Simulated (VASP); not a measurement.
# Li2Ga (Cmcm) in VASP: a series of runs

Runs on Li2Ga. Level: PBEsol. Tasks: single point.

Program: VASP 6.6.1. These are calculated values, not measurements. Logs are shortened: lines on timing, memory, paths and dates and some standing lists are left out, and cuts for length are marked.

**1. The cell of the first run**

It takes space group Cmcm (No. 63, orthorhombic). Conventional cell: a = 4.253 Å, b = 8.948 Å, c = 4.149 Å, α = 90.00°, β = 90.00°, γ = 90.00°. Li (site symmetry m2m) has 7 Li at 2.53 to 3.11 Å and 7 Ga at 2.61 to 2.97 Å within 3.3 Å. Li (site symmetry m2m) has 9 Li at 2.53 to 3.11 Å and 5 Ga at 2.53 to 2.89 Å within 3.3 Å. Within 3.3 Å of Ga (site symmetry m2m) lie 2 Ga at 2.53 Å and 12 Li at 2.53 to 2.97 Å.

**2. Single point, PBEsol (13.16 Å³/atom)**

Input file INCAR:

```
  PREC = Accurate
  ENCUT = 520
  EDIFF = 1E-6
  ISMEAR = 0
  SIGMA = 0.1
  LREAL = F
  LASPH = T
  NELM = 60
  ALGO = Fast
  ISIF = 2
  LWAVE = F
  LCHARG = F
  GGA = PS
  NBANDS = 28
```

Input file KPOINTS:

```
regular mesh
0
Gamma
  10 10 8
```

Input file POSCAR:

```
Li2Ga
1.0
    2.1263278904     -4.4741544705      0.0000000000
    2.1263278904      4.4741544705      0.0000000000
    0.0000000000      0.0000000000      4.1490153737
Li Ga
4 2
Direct
    0.5895084155      0.4104915845      0.7500000000
    0.4104915845      0.5895084155      0.2500000000
    0.2425125899      0.7574874101      0.7500000000
    0.7574874101      0.2425125899      0.2500000000
    0.9194822812      0.0805177188      0.7500000000
    0.0805177188      0.9194822812      0.2500000000
```

Potentials or basis: VASP PAW PBE potentials, release 64 (Li_sv, Ga_d).

Run with:

```bash
$ cat potpaw_PBE.64/Li_sv/POTCAR potpaw_PBE.64/Ga_d/POTCAR > POTCAR
$ mpirun -np 1 vasp_std > vasp.out
```

OUTCAR:

```text
PREC = Accurate
   ENCUT = 520
   EDIFF = 1E-6
   ISMEAR = 0
   LREAL = F
   LASPH = T
   NELM = 60
   ISIF = 2
   GGA = PS

 ion  position               nearest neighbor table
   1  0.590  0.410  0.750-   3 2.53   3 2.53   4 2.56   4 2.56   5 2.61   5 2.61
   2  0.410  0.590  0.250-   4 2.53   4 2.53   3 2.56   3 2.56   6 2.61   6 2.61
   3  0.243  0.757  0.750-   1 2.53   1 2.53   6 2.53   6 2.53   2 2.56   2 2.56   5 2.65   5 2.65

   4  0.757  0.243  0.250-   2 2.53   2 2.53   5 2.53   5 2.53   1 2.56   1 2.56   6 2.65   6 2.65

   5  0.919  0.081  0.750-   6 2.53   6 2.53   4 2.53   4 2.53   1 2.61   1 2.61   3 2.65   3 2.65

   6  0.081  0.919  0.250-   5 2.53   5 2.53   3 2.53   3 2.53   2 2.61   2 2.61   4 2.65   4 2.65

  LATTYP: Found a base centered orthorhombic cell.
 ALAT       =     4.2526557808
 B/A-ratio  =     2.1041695830
 C/A-ratio  =     0.9756292509

  Lattice vectors:

 A1 = (   2.1263278904,  -4.4741544705,   0.0000000000)
 A2 = (   2.1263278904,   4.4741544705,   0.0000000000)
 A3 = (   0.0000000000,   0.0000000000,   4.1490153737)

Analysis of symmetry for initial positions (statically):
=====================================================================
 Subroutine PRICEL returns:
 Original cell was already a primitive cell.

 Routine SETGRP: Setting up the symmetry group for a
 base centered orthorhombic supercell.

 Subroutine GETGRP returns: Found  8 space group operations
 (whereof  4 operations were pure point group operations)
 out of a pool of  8 trial point group operations.

The static configuration has the point symmetry C_2h.
 The point group associated with its full space group is D_2h.

Analysis of symmetry for dynamics (positions and initial velocities):
=====================================================================
 Subroutine PRICEL returns:
 Original cell was already a primitive cell.

 Routine SETGRP: Setting up the symmetry group for a
 base centered orthorhombic supercell.

 Subroutine GETGRP returns: Found  8 space group operations
 (whereof  4 operations were pure point group operations)
 out of a pool of  8 trial point group operations.

The dynamic configuration has the point symmetry C_2h.
 The point group associated with its full space group is D_2h.

 Subroutine INISYM returns: Found  8 space group operations
 (whereof  4 operations are pure point group operations),
 and found     1 'primitive' translations

----------------------------------------------------------------------------------------

                                     Primitive cell

  volume of cell :      78.9435

  direct lattice vectors                    reciprocal lattice vectors
     2.126327890 -4.474154471  0.000000000     0.235147177 -0.111752959  0.000000000
     2.126327890  4.474154471  0.000000000     0.235147177  0.111752959  0.000000000
     0.000000000  0.000000000  4.149015374     0.000000000  0.000000000  0.241021040

  length of vectors
     4.953718656  4.953718656  4.149015374     0.260351529  0.260351529  0.241021040

  position of ions in fractional coordinates (direct lattice)
     0.589508415  0.410491585  0.750000000
     0.410491585  0.589508415  0.250000000
     0.242512590  0.757487410  0.750000000
     0.757487410  0.242512590  0.250000000
     0.919482281  0.080517719  0.750000000
     0.080517719  0.919482281  0.250000000

  ion indices of the primitive-cell ions
   primitive index   ion index
                 1           1
                 2           2
                 3           3
                 4           4
                 5           5
                 6           6

----------------------------------------------------------------------------------------

 KPOINTS: regular mesh

Automatic generation of k-mesh.
 Grid dimensions read from file:
 generate k-points for:   10   10    8

 Generating k-lattice:

  Cartesian coordinates                     Fractional coordinates (reciprocal lattice)
     0.023514718 -0.011175296  0.000000000     0.100000000  0.000000000  0.000000000
     0.023514718  0.011175296  0.000000000     0.000000000  0.100000000  0.000000000
     0.000000000  0.000000000  0.030127630     0.000000000  0.000000000  0.125000000

  Length of vectors
     0.026035153  0.026035153  0.030127630

  Shift w.r.t. Gamma in fractional coordinates (k-lattice)
     0.000000000  0.000000000  0.000000000

 Subroutine IBZKPT returns following result:
 ===========================================

 Found    155 irreducible k-points:

 Following reciprocal coordinates:
            Coordinates               Weight
  0.000000  0.000000  0.000000      1.000000
  0.100000  0.000000  0.000000      4.000000
  0.200000  0.000000  0.000000      4.000000
  0.300000 -0.000000  0.000000      4.000000
  0.400000  0.000000  0.000000      4.000000
  0.500000  0.000000  0.000000      2.000000
[... 16 lines left out ...]
  0.300000  0.300000  0.000000      2.000000
  0.400000  0.300000  0.000000      4.000000
 [... further k-points ...]
   k-points           NKPTS =    155   k-points in BZ     NKDIM =    155   number of bands    NBANDS=     28
   number of dos      NEDOS =    301   number of ions     NIONS =      6
   total plane-waves  NPLWV =  51200
   dimension x,y,z NGX =    40 NGY =   40 NGZ =   32
   dimension x,y,z NGXF=    80 NGYF=   80 NGZF=   64
   ions per type =               4   2
   NGX,Y,Z   is equivalent  to a cutoff of  13.42, 13.42, 12.82 a.u.
   NGXF,Y,Z  is equivalent  to a cutoff of  26.85, 26.85, 25.64 a.u.
 SYSTEM =  unknown system
   PREC   = accura    normal or accurate (medium, high low for compatibility)
   ISTART =      0    job   : 0-new  1-cont  2-samecut
   ICHARG =      2    charge: 1-file 2-atom 10-const
   ISPIN  =      1    spin polarized calculation?
   LNONCOLLINEAR =      F non collinear calculations
   LSORBIT =      F    spin-orbit coupling
   LASPH  =      T    aspherical Exc in radial PAW
   ENCUT  =  520.0 eV  38.22 Ry    6.18 a.u.   9.21  9.21  7.71*2*pi/ulx,y,z
   NELM   =     60;   NELMIN=  2; NELMDL= -5     # of ELM steps
   EDIFF  = 0.1E-05   stopping-criterion for ELM
   LREAL  =      F    real-space projection
   EDIFFG = 0.1E-04   stopping-criterion for IOM
   NSW    =      0    number of steps for IOM
   IBRION =     -1    ionic relax: 0-MD 1-quasi-New 2-CG
   NFREE  =      0    steps in history (QN), initial steepest desc. (CG)
   ISIF   =      2    stress and relaxation
   ISYM   =      2    0-nonsym 1-usesym 2-fastsym
   POTIM  = 0.5000    time-step for ionic-motion
   TEBEG  =    0.0;   TEEND  =   0.0 temperature during run
   PSTRESS=    0.0 pullay stress
   NELECT =      38.0000    total number of electrons
   NUPDOWN=      -1.0000    fix difference up-down
   EMIN   =  10.00;   EMAX   =-10.00  energy-range for DOS
   EFERMI =   0.00;   METHOD = LEGACY
   ISMEAR =     0;   SIGMA  =   0.10  broadening in eV -4-tet -1-fermi 0-gaus
   EFERMI_NEDOS =   21; number of points for ismear=-14 and -15
   IALGO  =     68    algorithm
   IMIX   =      4    mixing-type and parameters
     AMIX     =   0.40;   BMIX     =  1.00
     AMIX_MAG =   1.60;   BMIX_MAG =  1.00
  volume/ion in A,a.u.               =      13.16        88.79
  Fermi-wavevector in a.u.,A,eV,Ry     =   1.283012  2.424541 22.396809  1.646119
  Thomas-Fermi vector in A             =   2.415290
   LORBIT       =      0    0 simple, 1 ext, 2 COOP (PROOUT), +10 PAW based schemes
   GGA     = PS    functional components
   LHFCALC =     F    Hartree Fock is set to
   AEXX    =    0.0000 exact exchange contribution
   IVDW    =     0    specifies the selected vdW correction
   LEPSILON=     F    determine dielectric tensor
   LRPA    =     F    only Hartree local field effects (RPA)
 non-spin polarized calculation
 RMM-DIIS sequential band-by-band and
 Gauss-broadening in eV      SIGMA  =   0.10
  energy-cutoff  :      520.00
  volume of cell :       78.94
 maximum number of plane-waves:      2152
 NGX is ok and might be reduce to    40
   NGX = 19   NGY = 19   NGZ = 15

 number of electron      37.9999990 magnetization

 Free energy of the ion-electron system (eV)
  ---------------------------------------------------
  ext. energy  EPLUGINS =         0.00000000
  ---------------------------------------------------
  free energy    TOTEN  =       -16.22876287 eV

  energy without entropy =      -16.22045032  energy(sigma->0) =      -16.22460660

 E-fermi :   3.9343     XC(G=0):  -9.9045

 val. band max:        3.9168905729   @ k =   0.5000   0.0000   0.0000
 cond. band min:       3.9601102538   @ k =  -0.2000   0.1000   0.3750
 fundamental gap:      0.0432196809
 Fermi energy:         3.9343271739

 k-point     1 :       0.0000    0.0000    0.0000
  band No.  band energies     occupation
      1     -41.2741      2.00000
      2     -41.2300      2.00000
      3     -41.0168      2.00000
      4     -41.0050      2.00000
      5     -10.6397      2.00000
      6     -10.5569      2.00000
[... 20 lines left out ...]
     27      12.1328      0.00000
     28      12.5363      0.00000

 k-point     2 :       0.1000    0.0000    0.0000
  band No.  band energies     occupation
      1     -41.2734      2.00000
      2     -41.2302      2.00000
      3     -41.0167      2.00000
      4     -41.0056      2.00000
      5     -10.6393      2.00000
      6     -10.5558      2.00000
[... 20 lines left out ...]
     27      11.4526      0.00000
     28      12.3823      0.00000

 k-point     3 :       0.2000    0.0000    0.0000
  band No.  band energies     occupation
      1     -41.2716      2.00000
      2     -41.2306      2.00000
      3     -41.0165      2.00000
      4     -41.0071      2.00000
      5     -10.6382      2.00000
      6     -10.5528      2.00000
[... 20 lines left out ...]
     27      10.8259      0.00000
     28      12.3247      0.00000

 k-point     4 :       0.3000   -0.0000    0.0000
  band No.  band energies     occupation
      1     -41.2693      2.00000
      2     -41.2312      2.00000
      3     -41.0160      2.00000
      4     -41.0093      2.00000
      5     -10.6368      2.00000
      6     -10.5492      2.00000
[... 20 lines left out ...]
     27      10.9039      0.00000
     28      12.4153      0.00000

 k-point     5 :       0.4000    0.0000    0.0000
  band No.  band energies     occupation
      1     -41.2674      2.00000
      2     -41.2317      2.00000
      3     -41.0150      2.00000
      4     -41.0115      2.00000
      5     -10.6357      2.00000
      6     -10.5463      2.00000
[... 20 lines left out ...]
     27      11.9664      0.00000
     28      12.6438      0.00000

 k-point     6 :       0.5000    0.0000    0.0000
  band No.  band energies     occupation
      1     -41.2666      2.00000
      2     -41.2319      2.00000
      3     -41.0137      2.00000
      4     -41.0134      2.00000
      5     -10.6352      2.00000
      6     -10.5452      2.00000
[... 463 lines left out ...]
      5     -10.6360      2.00000
      6     -10.5547      2.00000
[... 20 lines left out ...]
     27      12.0208      0.00000
     28      13.3111      0.00000

 k-point    22 :      -0.2000    0.2000    0.0000
  band No.  band energies     occupation
      1     -41.2713      2.00000
      2     -41.2328      2.00000
      3     -41.0168      2.00000
      4     -41.0050      2.00000
      5     -10.6372      2.00000
      6     -10.5560      2.00000
[... 20 lines left out ...]
     27      12.0786      0.00000
     28      13.0183      0.00000

 k-point    23 :       0.3000    0.3000    0.0000
  band No.  band energies     occupation
      1     -41.2655      2.00000
      2     -41.2337      2.00000
      3     -41.0152      2.00000
      4     -41.0114      2.00000
      5     -10.6343      2.00000
      6     -10.5458      2.00000
[... 20 lines left out ...]
     27      12.9771      0.00000
     28      13.4414      0.00000

 k-point    24 :       0.4000    0.3000    0.0000
  band No.  band energies     occupation
      1     -41.2650      2.00000
      2     -41.2356      2.00000
      3     -41.0162      2.00000
      4     -41.0092      2.00000
      5     -10.6335      2.00000
      6     -10.5481      2.00000
[... 20 lines left out ...]
     27      11.7694      0.00000
     28      13.7537      0.00000

 [... further k-points ...]

------------------------ aborting loop because EDIFF is reached ----------------------------------------

  FORCE on cell =-STRESS in cart. coord.  units (eV):
  Direction    XX          YY          ZZ          XY          YZ          ZX
  --------------------------------------------------------------------------------------
  -------------------------------------------------------------------------------------
  Total        2.8376269      2.8401737      2.8344502      0.0000000     -0.0000000      0.0000000
  in kB       57.5903380     57.6420254     57.5258666      0.0000000     -0.0000000      0.0000000
  external PRESSURE =      57.5860767 kB  Pullay stress =       0.0000000 kB

 VOLUME and BASIS-vectors are now :
 -----------------------------------------------------------------------------
  energy-cutoff  :      520.00
  volume of cell :       78.94
      direct lattice vectors                 reciprocal lattice vectors
     2.126327890 -4.474154471  0.000000000     0.235147177 -0.111752959  0.000000000
     2.126327890  4.474154471  0.000000000     0.235147177  0.111752959  0.000000000
     0.000000000  0.000000000  4.149015374     0.000000000  0.000000000  0.241021040

 POSITION                                       TOTAL-FORCE (eV/Angst)
 -----------------------------------------------------------------------------------
      2.12633     -0.80095      3.11176         0.000000     -0.001765      0.000000
      2.12633      0.80095      1.03725         0.000000      0.001765      0.000000
      2.12633      2.30408      3.11176         0.000000     -0.000265     -0.000000
      2.12633     -2.30408      1.03725         0.000000      0.000265      0.000000
      2.12633     -3.75366      3.11176         0.000000     -0.000867     -0.000000
      2.12633      3.75366      1.03725         0.000000      0.000867      0.000000
 -----------------------------------------------------------------------------------
    total drift:                                0.000000     -0.000000     -0.000000

  FREE ENERGIE OF THE ION-ELECTRON SYSTEM (eV)
  ---------------------------------------------------
  free  energy   TOTEN  =       -16.2287628662 eV

  energy  without entropy=      -16.2204503248  energy(sigma->0) =      -16.22460660
```

Run time: 12 min. Hardware: 1 thread of Intel Xeon Platinum 8259CL at 2.50GHz (Skylake/Cascade Lake), shared host; peak memory 0.41 GiB.

What came out:

| Quantity | Value |
| --- | --- |
| Free energy | -16.2288 eV |
| Band gap on the k mesh | zero (bands 19 and 20 overlap by 3.53 eV) |

Caveat: the cutoff is under 1.25 times the usual one of these potentials, so pressure, stress and relaxed cells hold a basis-set (Pulay) error; the PAW data sets were made with another functional, which shifts forces and pressure a little.

**3. Single point, PBEsol (13.61 Å³/atom)**

This run uses another cell than the first one, of 13.61 Å³/atom.

Input file INCAR:

```
ALGO = Fast
EDIFF = 1E-7
ENCUT = 520
GGA = PS
ISIF = 2
ISMEAR = 0
LASPH = True
LCHARG = True
LELF = True
LREAL = False
LVHAR = True
LWAVE = False
NBANDS = 28
NELM = 100
PREC = Accurate
SIGMA = 0.1
```

Input file KPOINTS:

```
k-points
0
Gamma
  10 10 8
```

Input file POSCAR:

```
Li2Ga
1.0
    2.1530514575     -4.5280234937      0.0000000000
    2.1530514575      4.5280234937      0.0000000000
    0.0000000000      0.0000000000      4.1867968908
Li Ga
4 2
Direct
    0.5888888159      0.4111111841      0.7500000000
    0.4111111841      0.5888888159      0.2500000000
    0.2421807579      0.7578192421      0.7500000000
    0.7578192421      0.2421807579      0.2500000000
    0.9201915933      0.0798084067      0.7500000000
    0.0798084067      0.9201915933      0.2500000000
```

Potentials or basis: VASP PAW PBE potentials, release 64 (Li_sv, Ga_d).

Run with:

```bash
$ cat potpaw_PBE.64/Li_sv/POTCAR potpaw_PBE.64/Ga_d/POTCAR > POTCAR
$ mpirun -np 1 vasp_std > vasp.out
```

It took 22 min on 1 thread of Intel Xeon Platinum 8259CL at 2.50GHz (Skylake/Cascade Lake), shared host; peak memory 0.41 GiB.

Results (log left out):

* Free energy: -16.3128 eV
* Band gap on the k mesh: zero (bands 19 and 20 overlap by 3.45 eV)

Levels at points of the mesh, in eV from the Fermi level:
```csv
k point,band 15,band 16,band 17,band 18,band 19,band 20,band 21,band 22,band 23,band 24
"(0.00, 0.00, 0.00)",-8.61,-2.87,-1.50,-0.94,-0.26,1.03,2.21,3.01,3.36,5.83
"(0.50, 0.00, 0.00)",-7.99,-4.25,-2.62,-1.35,-0.02,2.01,2.44,2.45,4.53,5.22
"(0.50, 0.50, 0.00)",-8.14,-5.28,-1.61,-0.28,1.38,1.89,2.08,3.05,5.09,6.16
"(0.00, 0.00, 0.50)",-6.73,-6.73,-0.48,-0.48,1.50,1.50,1.77,1.77,3.49,3.49
"(0.50, 0.00, 0.50)",-6.01,-6.01,-2.22,-2.22,-1.44,-1.44,2.52,2.53,7.03,7.03
"(0.50, 0.50, 0.50)",-6.31,-6.31,-2.87,-2.87,0.61,0.61,3.51,3.51,7.77,7.79
```

Caveat: the cutoff is under 1.25 times the usual one of these potentials, so pressure, stress and relaxed cells hold a basis-set (Pulay) error; the PAW data sets were made with another functional, which shifts forces and pressure a little.

**4. Single point, PBEsol (14.05 Å³/atom)**

This run uses another cell than the first one, of 14.05 Å³/atom.

Input file INCAR:

```
ALGO = Fast
EDIFF = 1E-6
ENCUT = 520
GGA = PS
ISIF = 2
ISMEAR = 0
LASPH = True
LCHARG = False
LREAL = False
LWAVE = False
NBANDS = 28
NELM = 60
PREC = Accurate
SIGMA = 0.1
```

KPOINTS is that of step 3.

Input file POSCAR:

```
Li2Ga
1.0
    2.1790342458     -4.5818319169      0.0000000000
    2.1790342458      4.5818319169      0.0000000000
    0.0000000000      0.0000000000      4.2230694771
Li Ga
4 2
Direct
    0.5882364737      0.4117635263      0.7500000000
    0.4117635263      0.5882364737      0.2500000000
    0.2418112116      0.7581887884      0.7500000000
    0.7581887884      0.2418112116      0.2500000000
    0.9209083385      0.0790916615      0.7500000000
    0.0790916615      0.9209083385      0.2500000000
```

Run with:

```bash
$ cat potpaw_PBE.64/Li_sv/POTCAR potpaw_PBE.64/Ga_d/POTCAR > POTCAR
$ mpirun -np 1 vasp_std > vasp.out
```

Wall time 14 min (1 thread of Intel Xeon Platinum 8259CL at 2.50GHz (Skylake/Cascade Lake), shared host); peak memory 0.42 GiB.

Results (log left out):

```yaml
Free_energy: -16.3687 eV
Band_gap_on_the_k_mesh: zero (bands 19 and 20 overlap by 3.44 eV)
```

Levels at points of the mesh, in eV from the Fermi level:
| k point | band 17 | band 18 | band 19 | band 20 | band 21 | band 22 |
| --- | --- | --- | --- | --- | --- | --- |
| (0.00, 0.00, 0.00) | -1.44 | -0.94 | -0.28 | 1.03 | 2.11 | 2.92 |
| (0.50, 0.00, 0.00) | -2.60 | -1.32 | -0.03 | 1.91 | 2.40 | 2.44 |
| (0.50, 0.50, 0.00) | -1.58 | -0.28 | 1.41 | 1.79 | 2.00 | 2.95 |
| (0.00, 0.00, 0.50) | -0.48 | -0.48 | 1.47 | 1.47 | 1.72 | 1.72 |
| (0.50, 0.00, 0.50) | -2.17 | -2.17 | -1.39 | -1.39 | 2.42 | 2.42 |
| (0.50, 0.50, 0.50) | -2.81 | -2.81 | 0.60 | 0.60 | 3.39 | 3.39 |

Caveat: the cutoff is under 1.25 times the usual one of these potentials, so pressure, stress and relaxed cells hold a basis-set (Pulay) error; the PAW data sets were made with another functional, which shifts forces and pressure a little.

[end of part 1 of 2]
